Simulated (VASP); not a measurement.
# Fe3Ge2 (P-6m2) in VASP: single point with LDA

Aim: the single point of Fe3Ge2 with LDA.

Everything below comes from runs of VASP 6.6.1. Logs are shortened: lines on timing, memory, paths and dates and some standing lists are left out, and cuts for length are marked.

### Step 1. The cell of the first run

Symmetry: P-6m2, No. 187, hexagonal system. The conventional cell has a = 4.005 Å, b = 4.005 Å, c = 4.918 Å, α = 90.00°, β = 90.00°, γ = 120.00°. Fe (site symmetry 3m) has 5 Fe at 2.41 to 2.63 Å and 6 Ge at 2.61 to 2.63 Å within 3.2 Å. Fe (site symmetry -6m2) has 5 Ge at 2.31 to 2.46 Å and 6 Fe at 2.63 Å within 3.1 Å. Ge (site symmetry -6m2) has 8 Fe at 2.46 to 2.61 Å within 3.2 Å. Ge (site symmetry -6m2) has 9 Fe at 2.31 to 2.63 Å within 3.1 Å.

### Step 2. Single point, LDA, collinear spin, ferromagnetic start

INCAR

```
SYSTEM = Fe3Ge2
  PREC = Accurate
  ENCUT = 520
  EDIFF = 1E-6
  ISMEAR = -1
  SIGMA = 0.1
  LREAL = .FALSE.
  LASPH = .TRUE.
  NELM = 150
  ALGO = Normal
  ISIF = 2
  LWAVE = .FALSE.
  LCHARG = .FALSE.
  ISPIN = 2
  MAGMOM = 2.8 2.8 2.8 0 0
  LORBIT = 11
  LMAXMIX = 4
  GGA = CA
  NBANDS = 38
```

KPOINTS

```
regular mesh
0
G
  12 12 8
  0 0 0
```

POSCAR

```
Fe3Ge2
1.0
    4.0052739713      0.0000000000      0.0000000000
   -2.0026369857      3.4686690083      0.0000000000
    0.0000000000      0.0000000000      4.9183310000
Fe Ge
3 2
Direct
    0.0000000000      0.0000000000      0.7454000000
    0.0000000000      0.0000000000      0.2546000000
    0.6666666700      0.3333333300      0.0000000000
    0.6666666700      0.3333333300      0.5000000000
    0.3333333300      0.6666666700      0.0000000000
```

Potentials or basis: VASP PAW LDA potentials, release 64 (Fe, Ge_d).

Started as:

```bash
> cat potpaw_LDA.64/Fe/POTCAR potpaw_LDA.64/Ge_d/POTCAR > POTCAR
> mpirun -np 1 vasp_std > vasp.out
```

OUTCAR:

```text
SYSTEM = Fe3Ge2
   PREC = Accurate
   ENCUT = 520
   EDIFF = 1E-6
   ISMEAR = -1
   LREAL = .FALSE.
   LASPH = .TRUE.
   NELM = 150
   ISIF = 2
   ISPIN = 2
   LORBIT = 11
   GGA = CA

 ion  position               nearest neighbor table
   1  0.000  0.000  0.745-   2 2.41   2 2.50   4 2.61   4 2.61   4 2.61   5 2.63   3 2.63   3 2.63
                             5 2.63   5 2.63   3 2.63
   2  0.000  0.000  0.255-   1 2.41   1 2.50   4 2.61   4 2.61   4 2.61   3 2.63   5 2.63   3 2.63
                             5 2.63   5 2.63   3 2.63
   3  0.667  0.333  0.000-   5 2.31   5 2.31   5 2.31   4 2.46   4 2.46   1 2.63   2 2.63   1 2.63
                             2 2.63   1 2.63   2 2.63
   4  0.667  0.333  0.500-   3 2.46   3 2.46   1 2.61   2 2.61   1 2.61   2 2.61   1 2.61   2 2.61

   5  0.333  0.667  0.000-   3 2.31   3 2.31   3 2.31   1 2.63   2 2.63   2 2.63   1 2.63   2 2.63
                             1 2.63

  LATTYP: Found a hexagonal cell.
 ALAT       =     4.0052739713
 C/A-ratio  =     1.2279636887

  Lattice vectors:

 A1 = (   4.0052739713,   0.0000000000,   0.0000000000)
 A2 = (  -2.0026369857,   3.4686690083,   0.0000000000)
 A3 = (   0.0000000000,   0.0000000000,   4.9183310000)

Analysis of symmetry for initial positions (statically):
=====================================================================
 Subroutine PRICEL returns:
 Original cell was already a primitive cell.

 Routine SETGRP: Setting up the symmetry group for a
 hexagonal supercell.

 Subroutine GETGRP returns: Found 12 space group operations
 (whereof 12 operations were pure point group operations)
 out of a pool of 24 trial point group operations.

The static configuration has the point symmetry D_3h.

Analysis of symmetry for dynamics (positions and initial velocities):
=====================================================================
 Subroutine PRICEL returns:
 Original cell was already a primitive cell.

 Routine SETGRP: Setting up the symmetry group for a
 hexagonal supercell.

 Subroutine GETGRP returns: Found 12 space group operations
 (whereof 12 operations were pure point group operations)
 out of a pool of 24 trial point group operations.

The dynamic configuration has the point symmetry D_3h.

Analysis of structural, dynamic, and magnetic symmetry:
=====================================================================
 Subroutine PRICEL returns:
 Original cell was already a primitive cell.

 Routine SETGRP: Setting up the symmetry group for a
 hexagonal supercell.

 Subroutine GETGRP returns: Found 12 space group operations
 (whereof 12 operations were pure point group operations)
 out of a pool of 24 trial point group operations.

The overall configuration has the point symmetry D_3h.

 Subroutine INISYM returns: Found 12 space group operations
 (whereof 12 operations are pure point group operations),
 and found     1 'primitive' translations

----------------------------------------------------------------------------------------

                                     Primitive cell

  volume of cell :      68.3302

  direct lattice vectors                    reciprocal lattice vectors
     4.005273971  0.000000000  0.000000000     0.249670811  0.144147510  0.000000000
    -2.002636986  3.468669008  0.000000000     0.000000000  0.288295020  0.000000000
     0.000000000  0.000000000  4.918331000     0.000000000  0.000000000  0.203321005

  length of vectors
     4.005273971  4.005273971  4.918331000     0.288295020  0.288295020  0.203321005

  position of ions in fractional coordinates (direct lattice)
     0.000000000  0.000000000  0.745400000
     0.000000000  0.000000000  0.254600000
     0.666666670  0.333333330  0.000000000
     0.666666670  0.333333330  0.500000000
     0.333333330  0.666666670  0.000000000

  ion indices of the primitive-cell ions
   primitive index   ion index
                 1           1
                 2           2
                 3           3
                 4           4
                 5           5

----------------------------------------------------------------------------------------

 KPOINTS: regular mesh

Automatic generation of k-mesh.
 Grid dimensions read from file:
 generate k-points for:   12   12    8

 Generating k-lattice:

  Cartesian coordinates                     Fractional coordinates (reciprocal lattice)
     0.020805901  0.012012292  0.000000000     0.083333333  0.000000000  0.000000000
     0.000000000  0.024024585  0.000000000     0.000000000  0.083333333  0.000000000
     0.000000000  0.000000000  0.025415126     0.000000000  0.000000000  0.125000000

  Length of vectors
     0.024024585  0.024024585  0.025415126

  Shift w.r.t. Gamma in fractional coordinates (k-lattice)
     0.000000000  0.000000000  0.000000000

 Subroutine IBZKPT returns following result:
 ===========================================

 Found     95 irreducible k-points:

 Following reciprocal coordinates:
            Coordinates               Weight
  0.000000  0.000000  0.000000      1.000000
  0.083333  0.000000  0.000000      6.000000
  0.166667  0.000000  0.000000      6.000000
  0.250000  0.000000  0.000000      6.000000
  0.333333  0.000000  0.000000      6.000000
  0.416667  0.000000  0.000000      6.000000
[... 16 lines left out ...]
  0.250000  0.000000  0.125000     12.000000
  0.333333  0.000000  0.125000     12.000000
 [... further k-points ...]
   k-points           NKPTS =     95   k-points in BZ     NKDIM =     95   number of bands    NBANDS=     38
   number of dos      NEDOS =    301   number of ions     NIONS =      5
   total plane-waves  NPLWV =  36000
   dimension x,y,z NGX =    30 NGY =   30 NGZ =   40
   dimension x,y,z NGXF=    60 NGYF=   60 NGZF=   80
   ions per type =               3   2
   NGX,Y,Z   is equivalent  to a cutoff of  12.45, 12.45, 13.52 a.u.
   NGXF,Y,Z  is equivalent  to a cutoff of  24.90, 24.90, 27.04 a.u.
 SYSTEM =  Fe3Ge2
   PREC   = accura    normal or accurate (medium, high low for compatibility)
   ISTART =      0    job   : 0-new  1-cont  2-samecut
   ICHARG =      2    charge: 1-file 2-atom 10-const
   ISPIN  =      2    spin polarized calculation?
   LNONCOLLINEAR =      F non collinear calculations
   LSORBIT =      F    spin-orbit coupling
   LASPH  =      T    aspherical Exc in radial PAW
   ENCUT  =  520.0 eV  38.22 Ry    6.18 a.u.   7.45  7.45  9.14*2*pi/ulx,y,z
   NELM   =    150;   NELMIN=  2; NELMDL= -5     # of ELM steps
   EDIFF  = 0.1E-05   stopping-criterion for ELM
   LREAL  =      F    real-space projection
   EDIFFG = 0.1E-04   stopping-criterion for IOM
   NSW    =      0    number of steps for IOM
   IBRION =     -1    ionic relax: 0-MD 1-quasi-New 2-CG
   NFREE  =      0    steps in history (QN), initial steepest desc. (CG)
   ISIF   =      2    stress and relaxation
   ISYM   =      2    0-nonsym 1-usesym 2-fastsym
   POTIM  = 0.5000    time-step for ionic-motion
   TEBEG  =    0.0;   TEEND  =   0.0 temperature during run
   PSTRESS=    0.0 pullay stress
   NELECT =      52.0000    total number of electrons
   NUPDOWN=      -1.0000    fix difference up-down
   EMIN   =  10.00;   EMAX   =-10.00  energy-range for DOS
   EFERMI =   0.00;   METHOD = LEGACY
   ISMEAR =    -1;   SIGMA  =   0.10  broadening in eV -4-tet -1-fermi 0-gaus
   EFERMI_NEDOS =   21; number of points for ismear=-14 and -15
   IALGO  =     38    algorithm
   IMIX   =      4    mixing-type and parameters
     AMIX     =   0.40;   BMIX     =  1.00
     AMIX_MAG =   1.60;   BMIX_MAG =  1.00
  volume/ion in A,a.u.               =      13.67        92.22
  Fermi-wavevector in a.u.,A,eV,Ry     =   1.494646  2.824471 30.394960  2.233967
  Thomas-Fermi vector in A             =   2.606892
   LORBIT       =     11    0 simple, 1 ext, 2 COOP (PROOUT), +10 PAW based schemes
   GGA     = CA    functional components
   LHFCALC =     F    Hartree Fock is set to
   AEXX    =    0.0000 exact exchange contribution
   IVDW    =     0    specifies the selected vdW correction
   LEPSILON=     F    determine dielectric tensor
   LRPA    =     F    only Hartree local field effects (RPA)
 spin polarized calculation
  energy-cutoff  :      520.00
  volume of cell :       68.33
 maximum number of plane-waves:      1873
 NGX is ok and might be reduce to    30
   NGX = 15   NGY = 15   NGZ = 19

 number of electron      52.0000030 magnetization       5.0382608

 Free energy of the ion-electron system (eV)
  ---------------------------------------------------
  ext. energy  EPLUGINS =         0.00000000
  ---------------------------------------------------
  free energy    TOTEN  =       -38.70987075 eV

  energy without entropy =      -38.55317111  energy(sigma->0) =      -38.63152093

 E-fermi :   6.4814     XC(G=0): -12.6397

 val. band max:        6.4751845372   @ k =   0.1667   0.1667   0.1250
 cond. band min:       6.4814497439   @ k =   0.3333   0.2500   0.5000
 fundamental gap:      0.0062652067
 Fermi energy:         6.4813775859

 spin component 1

 k-point     1 :       0.0000    0.0000    0.0000
  band No.  band energies     occupation
      1     -18.1687      1.00000
      2     -18.1321      1.00000
      3     -18.1321      1.00000
      4     -18.0668      1.00000
      5     -18.0668      1.00000
      6     -17.9015      1.00000
[... 973 lines left out ...]
     37      14.7609      0.00000
     38      15.9700      0.00000

 [... further k-points ...]

 spin component 2

 k-point     1 :       0.0000    0.0000    0.0000
  band No.  band energies     occupation
      1     -18.1830      1.00000
      2     -18.1452      1.00000
      3     -18.1452      1.00000
      4     -18.0755      1.00000
      5     -18.0755      1.00000
      6     -17.9164      1.00000
[... 973 lines left out ...]
     37      15.1987      0.00000
     38      16.2150      0.00000

 [... further k-points ...]
[... 5 lines left out ...]
  --------------------------------------------------------------------------------------
  -------------------------------------------------------------------------------------
  Total       -5.7771474     -5.7771474     -6.0079524      0.0000000      0.0000000      0.0000000
  in kB     -135.4600379   -135.4600379   -140.8718523      0.0000000      0.0000000      0.0000000
  external PRESSURE =    -137.2639761 kB  Pullay stress =       0.0000000 kB

 VOLUME and BASIS-vectors are now :
 -----------------------------------------------------------------------------
  energy-cutoff  :      520.00
  volume of cell :       68.33
      direct lattice vectors                 reciprocal lattice vectors
     4.005273971  0.000000000  0.000000000     0.249670811  0.144147510  0.000000000
    -2.002636986  3.468669008  0.000000000     0.000000000  0.288295020  0.000000000
     0.000000000  0.000000000  4.918331000     0.000000000  0.000000000  0.203321005

 POSITION                                       TOTAL-FORCE (eV/Angst)
 -----------------------------------------------------------------------------------
      0.00000      0.00000      3.66612         0.000000     -0.000000      0.113259
      0.00000      0.00000      1.25221         0.000000     -0.000000     -0.113259
      2.00264      1.15622      0.00000        -0.000000      0.000000      0.000000
      2.00264      1.15622      2.45917        -0.000000      0.000000      0.000000
     -0.00000      2.31245      0.00000         0.000000     -0.000000      0.000000
 -----------------------------------------------------------------------------------
    total drift:                               -0.000004      0.000002     -0.000000

  FREE ENERGIE OF THE ION-ELECTRON SYSTEM (eV)
  ---------------------------------------------------
  free  energy   TOTEN  =       -38.7098707486 eV

  energy  without entropy=      -38.5531711113  energy(sigma->0) =      -38.63152093

 total charge

# of ion       s       p       d       tot
------------------------------------------
    1        0.415   0.469   6.317   7.201
    2        0.415   0.469   6.317   7.201
    3        0.451   0.591   6.510   7.552
    4        1.113   1.199  10.064  12.375
    5        1.134   1.284  10.100  12.518
--------------------------------------------------
tot          3.529   4.012  39.308  46.849

 magnetization (x)

# of ion       s       p       d       tot
------------------------------------------
    1        0.003   0.007   1.954   1.964
    2        0.003   0.007   1.954   1.964
    3       -0.000  -0.012   1.254   1.242
    4       -0.007  -0.088   0.001  -0.094
    5       -0.002  -0.075   0.010  -0.067
--------------------------------------------------
tot         -0.004  -0.160   5.173   5.010
```

Run time: 3.6 min. Hardware: 1 thread of Intel Xeon 6975P-C (Granite Rapids), shared host; peak memory 0.42 GiB.

What came out:

```
Free energy                                           : -38.7099 eV
Pressure                                              : -13.7 GPa
Largest force                                         : 0.113 eV/Å
Net moment                                            : 5.04 μB per cell
Site moments                                          : Fe +1.96, +1.24 (each value once); Ge -0.09, -0.07 μB
Valence electrons inside the program's atomic spheres : Fe 7.20, 7.55 (each value once); Ge 12.38, 12.52
```

Forces in eV/Å, atoms in the order of the input:
```
Fe   0.000  0.000  0.113
Fe   0.000  0.000 -0.113
Fe   0.000  0.000  0.000
Ge   0.000  0.000  0.000
Ge   0.000  0.000  0.000
```

Caveat: the cell stands under tension.
